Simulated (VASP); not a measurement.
## LaP in VASP 6.6.1, single-point calculation

INCAR

```
LMAXMIX = 4
NELM = 100
ISMEAR = -1
IBRION = -1
LWAVE = .FALSE.
EDIFF = 1E-7
PREC = Accurate
GGA = PE
ISIF = 2
LCHARG = .FALSE.
LREAL = .FALSE.
ENCUT = 300
NBANDS = 48
NSW = 0
LASPH = .TRUE.
SIGMA = 0.02
```

KPOINTS

```
KPOINTS created by Atomic Simulation Environment
0
Gamma
8 8 8
0 0 0
```

POSCAR

```
La P
 1.0000000000000000
     0.0000000000000000    3.0374387733999999    3.1850582976999999
     3.0374387733999999    0.0000000000000000    3.1850582976999999
     3.0374387733999999    3.0374387733999999    0.0000000000000000
 La  P
   1   1
Cartesian
  0.0000000000000000  0.0000000000000000  0.0000000000000000
  3.0374387733999999  3.0374387733999999  3.1850582976999999
```

The recommended PBE PAW datasets give the neutral cell 16 valence electrons.

Command

```
mpirun -np 1 vasp_std
```

OSZICAR

```
N       E                     dE             d eps       ncg     rms          rms(c)
DAV:   1     0.608801219309E+02    0.60880E+02   -0.30863E+03  8488   0.270E+02
DAV:   2    -0.913060843664E+01   -0.70011E+02   -0.62513E+02  7096   0.802E+01
DAV:   3    -0.135823502966E+02   -0.44517E+01   -0.42399E+01  6488   0.184E+01
DAV:   4    -0.137393246473E+02   -0.15697E+00   -0.15600E+00  7784   0.342E+00
DAV:   5    -0.137439602608E+02   -0.46356E-02   -0.46330E-02  7512   0.429E-01    0.410E+00
DAV:   6    -0.133661395289E+02    0.37782E+00   -0.26508E-02  8984   0.162E+00    0.258E+00
DAV:   7    -0.133646757509E+02    0.14638E-02   -0.58543E-02  8120   0.632E-01    0.148E+00
DAV:   8    -0.133751883544E+02   -0.10513E-01   -0.29329E-02  8248   0.446E-01    0.291E-01
DAV:   9    -0.133751159828E+02    0.72372E-04   -0.11995E-03  8184   0.206E-01    0.121E-01
DAV:  10    -0.133752181669E+02   -0.10218E-03   -0.20162E-04  7712   0.429E-02    0.594E-02
DAV:  11    -0.133751984030E+02    0.19764E-04   -0.23378E-05  8496   0.237E-02    0.234E-02
DAV:  12    -0.133751968687E+02    0.15343E-05   -0.62950E-06  8664   0.106E-02    0.640E-03
DAV:  13    -0.133751968625E+02    0.62494E-08   -0.55998E-07  6856   0.196E-03
   1 F= -.13375197E+02 E0= -.13375076E+02  d E =-.242140E-03
```

Standard output (part)

```
POSCAR found type information on POSCAR LaP
 POSCAR found :  2 types and       2 ions
 LDA part: xc-table for (Slater+PW92), standard interpolation
 POSCAR, INCAR and KPOINTS ok, starting setup
 WAVECAR not read
 entering main loop
```

From OUTCAR

```
k-points           NKPTS =     59   k-points in BZ     NKDIM =     59   number of bands    NBANDS=     48

   NELECT =      16.0000    total number of electrons

   dimension x,y,z NGX =    28 NGY =   28 NGZ =   24
   dimension x,y,z NGXF=    56 NGYF=   56 NGZF=   48

  energy-cutoff  :      300.00
  volume of cell :       58.77
      direct lattice vectors                 reciprocal lattice vectors
     0.000000000  3.037438773  3.185058298    -0.164612372  0.164612372  0.156982998
     3.037438773  0.000000000  3.185058298     0.164612372 -0.164612372  0.156982998
     3.037438773  3.037438773  0.000000000     0.164612372  0.164612372 -0.156982998

 k-points in reciprocal lattice and weights: KPOINTS created by Atomic Simulation Env
   0.00000000  0.00000000  0.00000000       0.002
   0.12500000  0.00000000  0.00000000       0.016
   0.25000000  0.00000000  0.00000000       0.016
   0.37500000  0.00000000  0.00000000       0.016
   0.50000000  0.00000000  0.00000000       0.008
   0.12500000  0.12500000  0.00000000       0.004
   0.25000000  0.12500000  0.00000000       0.016
   0.37500000  0.12500000  0.00000000       0.016
   ...

 E-fermi :   5.9150

 k-point     1 :       0.0000    0.0000    0.0000
  band No.  band energies     occupation
      1     -26.2029      2.00000
      2      -9.7383      2.00000
      3      -9.7261      2.00000
      4      -9.7261      2.00000
      5      -3.1877      2.00000
      6       5.8428      1.94711
      7       5.9533      0.25681
      8       5.9533      0.25681
      9       7.3939      0.00000
     10       7.7577      0.00000
     11       7.7577      0.00000
     12       8.1442      0.00000
     13       8.2825      0.00000
     14       8.5091      0.00000
     15       8.7275      0.00000
     16       8.7424      0.00000
     17       8.7424      0.00000
     18       9.2976      0.00000
     19       9.4175      0.00000
     20       9.4175      0.00000
     21       9.7358      0.00000
     22      14.3806      0.00000
     23      19.1287      0.00000
     24      19.1287      0.00000
     25      19.8212      0.00000
     26      21.5769      0.00000
     27      22.6534      0.00000
     28      22.6534      0.00000
     29      22.8698      0.00000
     30      23.9041      0.00000
     31      27.3974      0.00000
     32      27.5878      0.00000
     33      27.6921      0.00000
     34      28.4311      0.00000
     35      28.5989      0.00000
     36      28.8720      0.00000
     37      28.8720      0.00000
     38      29.5130      0.00000
     39      29.5130      0.00000
     40      31.0005      0.00000
     41      31.0005      0.00000
     42      32.0017      0.00000
     43      37.7711      0.00000
     44      37.7711      0.00000
     45      39.5929      0.00000
     46      39.7093      0.00000
     47      39.7095      0.00000
     48      39.9809      0.00000

 ...

  Total       -0.8199510     -0.8199510     -2.3923819      0.0000000      0.0000000      0.0000000
  in kB      -22.3530121    -22.3530121    -65.2196784      0.0000000      0.0000000      0.0000000
  external PRESSURE =     -36.6419008 kB  Pullay stress =       0.0000000 kB

 POSITION                                       TOTAL-FORCE (eV/Angst)
 -----------------------------------------------------------------------------------
      0.00000      0.00000      0.00000        -0.000000     -0.000000      0.000000
      3.03744      3.03744      3.18506         0.000000      0.000000     -0.000000
 -----------------------------------------------------------------------------------
    total drift:                                0.000000      0.000000      0.000000

  FREE ENERGIE OF THE ION-ELECTRON SYSTEM (eV)
  ---------------------------------------------------
  free  energy   TOTEN  =       -13.3751968625 eV

  energy  without entropy=      -13.3749547226  energy(sigma->0) =      -13.37507579
```

It converged. Results: gap between bands v and c on the k mesh -0.05 eV (bands overlap: a metal); least direct gap on the k mesh 0.18 eV; pressure -3.7 GPa. Band v is the last that the valence electrons fill when counted band by band, and c is the next.

On sound settings PBE gives a gap of -0.05 eV on its mesh and a pressure of -3.5 GPa for the intended cell.

The run took about 59 s on one core of a shared host (Intel Xeon Platinum 8488C) and held 0.19 GiB at most.
